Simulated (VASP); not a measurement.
# LiIn (Fd-3m) in VASP: relaxation of the atoms with r2SCAN

Aim: the relaxation of the atoms of LiIn with r2SCAN.

All numbers are computed with VASP 6.6.1; they aren't measurements. Logs are shortened: lines on timing, memory, paths and dates and some standing lists are left out, and cuts for length are marked.

### 1 The cell of the first run

It takes space group Fd-3m (No. 227, cubic). The conventional cell has a = 6.828 Å, b = 6.828 Å, c = 6.828 Å, α = 90.00°, β = 90.00°, γ = 90.00°. Li (site symmetry -43m) has 4 Li at 2.96 Å and 10 In at 2.96 to 3.41 Å within 3.9 Å. Within 3.9 Å of In (site symmetry -43m) lie 10 Li at 2.96 to 3.41 Å and 4 In at 2.96 Å.

### 2 Relaxation of the atoms, r2SCAN

Contents of POSCAR:

```
LiIn
1.0
    0.0000000000      3.4140467600      3.4140467600
    3.4140467600      0.0000000000      3.4140467600
    3.4140467600      3.4140467600      0.0000000000
Li In
2 2
Direct
    0.5000000000      0.5000000000      0.5000000000
    0.7500000000      0.7500000000      0.7500000000
    0.0000000000      0.0000000000      0.0000000000
    0.2500000000      0.2500000000      0.2500000000
```

Contents of INCAR.step1:

```
ALGO = Normal ; EDIFF = 1E-4
ENCUT = 520 ; GGA = PE
ISMEAR = -1 ; LASPH = T
LCHARG = F ; LREAL = F
LWAVE = T ; NELM = 100
PREC = Accurate ; SIGMA = 0.1
```

Contents of INCAR.step2:

```
ALGO = Normal ; EDIFF = 1E-7
EDIFFG = -0.01 ; ENCUT = 520
IBRION = 2 ; ISIF = 2
ISMEAR = -1 ; ISTART = 1
LASPH = T ; LCHARG = F
LMIXTAU = T ; LREAL = F
LWAVE = F ; METAGGA = R2SCAN
NELM = 100 ; NSW = 50
PREC = Accurate ; SIGMA = 0.1
```

Contents of KPOINTS:

```
k-points
0
Gamma
  9 9 9
```

Potentials or basis: VASP PAW PBE potentials, release 64 (Li_sv, In_d).

On the command line:

```console
cat potpaw_PBE.64/Li_sv/POTCAR potpaw_PBE.64/In_d/POTCAR > POTCAR
cp INCAR.step1 INCAR
mpirun -np 1 vasp_std > vasp.out
cp INCAR.step2 INCAR
mpirun -np 1 vasp_std > vasp.out
```

OUTCAR:

```text
EDIFF = 1E-7
   EDIFFG = -0.01
   ENCUT = 520
   IBRION = 2
   ISIF = 2
   ISMEAR = -1
   ISTART = 1
   LASPH = T
   LREAL = F
   METAGGA = R2SCAN
   NELM = 100
   NSW = 50
   PREC = Accurate

 ion  position               nearest neighbor table
   1  0.500  0.500  0.500-   4 2.96   4 2.96   4 2.96   4 2.96
   2  0.750  0.750  0.750-   3 2.96   3 2.96   3 2.96   3 2.96
   3  0.000  0.000  0.000-   2 2.96   2 2.96   2 2.96   2 2.96   4 2.96   4 2.96   4 2.96   4 2.96

   4  0.250  0.250  0.250-   3 2.96   3 2.96   3 2.96   1 2.96   3 2.96   1 2.96   1 2.96   1 2.96

  LATTYP: Found a face centered cubic cell.
 ALAT       =     6.8280935200

  Lattice vectors:

 A1 = (   0.0000000000,   3.4140467600,   3.4140467600)
 A2 = (   3.4140467600,   0.0000000000,   3.4140467600)
 A3 = (   3.4140467600,   3.4140467600,   0.0000000000)

Analysis of symmetry for initial positions (statically):
=====================================================================
 Subroutine PRICEL returns:
 Original cell was already a primitive cell.

 Routine SETGRP: Setting up the symmetry group for a
 face centered cubic supercell.

 Subroutine GETGRP returns: Found 48 space group operations
 (whereof 24 operations were pure point group operations)
 out of a pool of 48 trial point group operations.

The static configuration has the point symmetry T_d .
 The point group associated with its full space group is O_h .

Analysis of symmetry for dynamics (positions and initial velocities):
=====================================================================
 Subroutine PRICEL returns:
 Original cell was already a primitive cell.

 Routine SETGRP: Setting up the symmetry group for a
 face centered cubic supercell.

 Subroutine GETGRP returns: Found 48 space group operations
 (whereof 24 operations were pure point group operations)
 out of a pool of 48 trial point group operations.

The dynamic configuration has the point symmetry T_d .
 The point group associated with its full space group is O_h .

 Subroutine INISYM returns: Found 48 space group operations
 (whereof 24 operations are pure point group operations),
 and found     1 'primitive' translations

----------------------------------------------------------------------------------------

                                     Primitive cell

  volume of cell :      79.5863

  direct lattice vectors                    reciprocal lattice vectors
     0.000000000  3.414046760  3.414046760    -0.146453764  0.146453764  0.146453764
     3.414046760  0.000000000  3.414046760     0.146453764 -0.146453764  0.146453764
     3.414046760  3.414046760  0.000000000     0.146453764  0.146453764 -0.146453764

  length of vectors
     4.828191231  4.828191231  4.828191231     0.253665361  0.253665361  0.253665361

  position of ions in fractional coordinates (direct lattice)
     0.500000000  0.500000000  0.500000000
     0.750000000  0.750000000  0.750000000
     0.000000000  0.000000000  0.000000000
     0.250000000  0.250000000  0.250000000

  ion indices of the primitive-cell ions
   primitive index   ion index
                 1           1
                 2           2
                 3           3
                 4           4

----------------------------------------------------------------------------------------

 KPOINTS: k-points

Automatic generation of k-mesh.
 Grid dimensions read from file:
 generate k-points for:    9    9    9

 Generating k-lattice:

  Cartesian coordinates                     Fractional coordinates (reciprocal lattice)
    -0.016272640  0.016272640  0.016272640     0.111111111  0.000000000  0.000000000
     0.016272640 -0.016272640  0.016272640     0.000000000  0.111111111  0.000000000
     0.016272640  0.016272640 -0.016272640     0.000000000  0.000000000  0.111111111

  Length of vectors
     0.028185040  0.028185040  0.028185040

  Shift w.r.t. Gamma in fractional coordinates (k-lattice)
     0.000000000  0.000000000  0.000000000

 Subroutine IBZKPT returns following result:
 ===========================================

 Found     35 irreducible k-points:

 Following reciprocal coordinates:
            Coordinates               Weight
  0.000000  0.000000  0.000000      1.000000
  0.111111  0.000000  0.000000      8.000000
  0.222222  0.000000  0.000000      8.000000
  0.333333  0.000000  0.000000      8.000000
  0.444444  0.000000  0.000000      8.000000
  0.111111  0.111111  0.000000      6.000000
[... 16 lines left out ...]
 -0.333333  0.333333  0.000000     12.000000
  0.444444  0.444444  0.000000      6.000000
 [... further k-points ...]
   k-points           NKPTS =     35   k-points in BZ     NKDIM =     35   number of bands    NBANDS=     20
   number of dos      NEDOS =    301   number of ions     NIONS =      4
   total plane-waves  NPLWV =  46656
   dimension x,y,z NGX =    36 NGY =   36 NGZ =   36
   dimension x,y,z NGXF=    72 NGYF=   72 NGZF=   72
   ions per type =               2   2
   NGX,Y,Z   is equivalent  to a cutoff of  12.40, 12.40, 12.40 a.u.
   NGXF,Y,Z  is equivalent  to a cutoff of  24.79, 24.79, 24.79 a.u.
 SYSTEM =  unknown system
   PREC   = accura    normal or accurate (medium, high low for compatibility)
   ISTART =      1    job   : 0-new  1-cont  2-samecut
   ICHARG =      0    charge: 1-file 2-atom 10-const
   ISPIN  =      1    spin polarized calculation?
   LNONCOLLINEAR =      F non collinear calculations
   LSORBIT =      F    spin-orbit coupling
   LASPH  =      T    aspherical Exc in radial PAW
   ENCUT  =  520.0 eV  38.22 Ry    6.18 a.u.   8.98  8.98  8.98*2*pi/ulx,y,z
   NELM   =    100;   NELMIN=  2; NELMDL=  0     # of ELM steps
   EDIFF  = 0.1E-06   stopping-criterion for ELM
   LREAL  =      F    real-space projection
   EDIFFG = -.1E-01   stopping-criterion for IOM
   NSW    =     50    number of steps for IOM
   IBRION =      2    ionic relax: 0-MD 1-quasi-New 2-CG
   NFREE  =      1    steps in history (QN), initial steepest desc. (CG)
   ISIF   =      2    stress and relaxation
   ISYM   =      2    0-nonsym 1-usesym 2-fastsym
   POTIM  = 0.5000    time-step for ionic-motion
   TEBEG  =    0.0;   TEEND  =   0.0 temperature during run
   PSTRESS=    0.0 pullay stress
   NELECT =      32.0000    total number of electrons
   NUPDOWN=      -1.0000    fix difference up-down
   EMIN   =  10.00;   EMAX   =-10.00  energy-range for DOS
   EFERMI =   0.00;   METHOD = LEGACY
   ISMEAR =    -1;   SIGMA  =   0.10  broadening in eV -4-tet -1-fermi 0-gaus
   EFERMI_NEDOS =   21; number of points for ismear=-14 and -15
   IALGO  =     38    algorithm
   IMIX   =      4    mixing-type and parameters
     AMIX     =   0.40;   BMIX     =  1.00
     AMIX_MAG =   1.60;   BMIX_MAG =  1.00
  volume/ion in A,a.u.               =      19.90       134.27
  Fermi-wavevector in a.u.,A,eV,Ry     =   1.208311  2.283377 19.864713  1.460015
  Thomas-Fermi vector in A             =   2.343922
   LORBIT       =      0    0 simple, 1 ext, 2 COOP (PROOUT), +10 PAW based schemes
   METAGGA = R2SCAN    functional components
   LHFCALC =     F    Hartree Fock is set to
   AEXX    =    0.0000 exact exchange contribution
   IVDW    =     0    specifies the selected vdW correction
   LEPSILON=     F    determine dielectric tensor
   LRPA    =     F    only Hartree local field effects (RPA)
 conjugate gradient relaxation of ions
 non-spin polarized calculation
  energy-cutoff  :      520.00
  volume of cell :       79.59
 maximum number of plane-waves:      2165
   NGX = 17   NGY = 17   NGZ = 17

 number of electron      31.9999971 magnetization

 Free energy of the ion-electron system (eV)
  ---------------------------------------------------
  ext. energy  EPLUGINS =         0.00000000
  ---------------------------------------------------
  free energy    TOTEN  =       -51.40719395 eV

  energy without entropy =      -51.38527886  energy(sigma->0) =      -51.39623640

 E-fermi :   6.4640     XC(G=0): -10.1290

 val. band max:        6.4611573415   @ k =   0.4444   0.4444   0.0000
 cond. band min:       6.5196982681   @ k =  -0.4444   0.4444   0.0000
 fundamental gap:      0.0585409267
 Fermi energy:         6.4639704587

 k-point     1 :       0.0000    0.0000    0.0000
  band No.  band energies     occupation
      1     -43.0894      2.00000
      2     -43.0727      2.00000
      3      -9.4342      2.00000
      4      -9.4342      2.00000
      5      -9.4342      2.00000
      6      -9.3846      2.00000
[... 12 lines left out ...]
     19       7.4134      0.00015
     20       7.4135      0.00015

 k-point     2 :       0.1111    0.0000    0.0000
  band No.  band energies     occupation
      1     -43.0890      2.00000
      2     -43.0732      2.00000
      3      -9.4494      2.00000
      4      -9.4494      2.00000
      5      -9.4313      2.00000
      6      -9.3640      2.00000
[... 12 lines left out ...]
     19       8.0410      0.00000
     20       9.2341      0.00000

 k-point     3 :       0.2222    0.0000    0.0000
  band No.  band energies     occupation
      1     -43.0880      2.00000
      2     -43.0742      2.00000
      3      -9.4669      2.00000
      4      -9.4669      2.00000
      5      -9.4243      2.00000
      6      -9.3349      2.00000
[... 12 lines left out ...]
     19       8.2588      0.00000
     20      10.0368      0.00000

 k-point     4 :       0.3333    0.0000    0.0000
  band No.  band energies     occupation
      1     -43.0865      2.00000
      2     -43.0756      2.00000
      3      -9.4745      2.00000
      4      -9.4745      2.00000
      5      -9.4173      2.00000
      6      -9.3185      2.00000
[... 429 lines left out ...]
 k-point    23 :      -0.3333    0.3333    0.0000
  band No.  band energies     occupation
      1     -43.0832      2.00000
      2     -43.0790      2.00000
      3      -9.5278      2.00000
      4      -9.4967      2.00000
      5      -9.3593      2.00000
      6      -9.2199      2.00000
[... 12 lines left out ...]
     19      10.5653      0.00000
     20      10.9978      0.00000

 k-point    24 :       0.4444    0.4444    0.0000
  band No.  band energies     occupation
      1     -43.0825      2.00000
      2     -43.0796      2.00000
      3      -9.4874      2.00000
      4      -9.4874      2.00000
      5      -9.4042      2.00000
      6      -9.3333      2.00000
[... 12 lines left out ...]
     19      12.8271      0.00000
     20      12.8273      0.00000

 [... further k-points ...]

------------------------ aborting loop because EDIFF is reached ----------------------------------------

  FORCE on cell =-STRESS in cart. coord.  units (eV):
  Direction    XX          YY          ZZ          XY          YZ          ZX
  --------------------------------------------------------------------------------------
  -------------------------------------------------------------------------------------
  Total       -0.1516329     -0.1516329     -0.1516329      0.0000000     -0.0000000     -0.0000000
  in kB       -3.0525705     -3.0525705     -3.0525705      0.0000000     -0.0000000     -0.0000000
  external PRESSURE =      -3.0525705 kB  Pullay stress =       0.0000000 kB

 VOLUME and BASIS-vectors are now :
 -----------------------------------------------------------------------------
  energy-cutoff  :      520.00
  volume of cell :       79.59
      direct lattice vectors                 reciprocal lattice vectors
     0.000000000  3.414046760  3.414046760    -0.146453764  0.146453764  0.146453764
     3.414046760  0.000000000  3.414046760     0.146453764 -0.146453764  0.146453764
     3.414046760  3.414046760  0.000000000     0.146453764  0.146453764 -0.146453764

 POSITION                                       TOTAL-FORCE (eV/Angst)
 -----------------------------------------------------------------------------------
      3.41405      3.41405      3.41405         0.000000      0.000000      0.000000
      5.12107      5.12107      5.12107         0.000000     -0.000000      0.000000
      0.00000      0.00000      0.00000         0.000000      0.000000      0.000000
      1.70702      1.70702      1.70702        -0.000000     -0.000000     -0.000000
 -----------------------------------------------------------------------------------
    total drift:                                0.000000      0.000000      0.000000

  FREE ENERGIE OF THE ION-ELECTRON SYSTEM (eV)
  ---------------------------------------------------
  free  energy   TOTEN  =       -51.4071939472 eV

  energy  without entropy=      -51.3852788569  energy(sigma->0) =      -51.39623640

 reached required accuracy - stopping structural energy minimisation
```

Wall time 9.6 min (1 thread of Oxide Virtual Turin-like, shared host); peak memory 0.21 GiB.

What came out:

- Free energy: -51.4072 eV
- Band gap on the k mesh: zero (bands 16 and 17 overlap by 0.54 eV)

Final structure:
```cif
data_structure
_symmetry_space_group_name_H-M 'P 1'
_symmetry_Int_Tables_number 1
_cell_length_a 4.8282
_cell_length_b 4.8282
_cell_length_c 4.8282
_cell_angle_alpha 60.000
_cell_angle_beta 60.000
_cell_angle_gamma 60.000
_cell_volume 79.59
loop_
_atom_site_label
_atom_site_type_symbol
_atom_site_fract_x
_atom_site_fract_y
_atom_site_fract_z
_atom_site_occupancy
Li1 Li 0.50000 0.50000 0.50000 1
Li2 Li 0.75000 0.75000 0.75000 1
In1 In 0.00000 0.00000 0.00000 1
In2 In 0.25000 0.25000 0.25000 1
```

Levels at points of the mesh, in eV from the Fermi level:
```tsv
k point	band 13	band 14	band 15	band 16	band 17	band 18	band 19	band 20
(0.00, 0.00, 0.00)	-9.82	0.54	0.54	0.54	0.75	0.95	0.95	0.95
```

Caveat: the cutoff is under 1.25 times the usual one of these potentials, so pressure, stress and relaxed cells hold a basis-set (Pulay) error; the relaxation stopped at its first step, so nothing moved; the PAW data sets were made with another functional, which shifts forces and pressure a little; spin-orbit coupling is left out, which moves the levels of the heavy elements.

The gap in the log of VASP goes by the Fermi energy; the results here count the filled bands.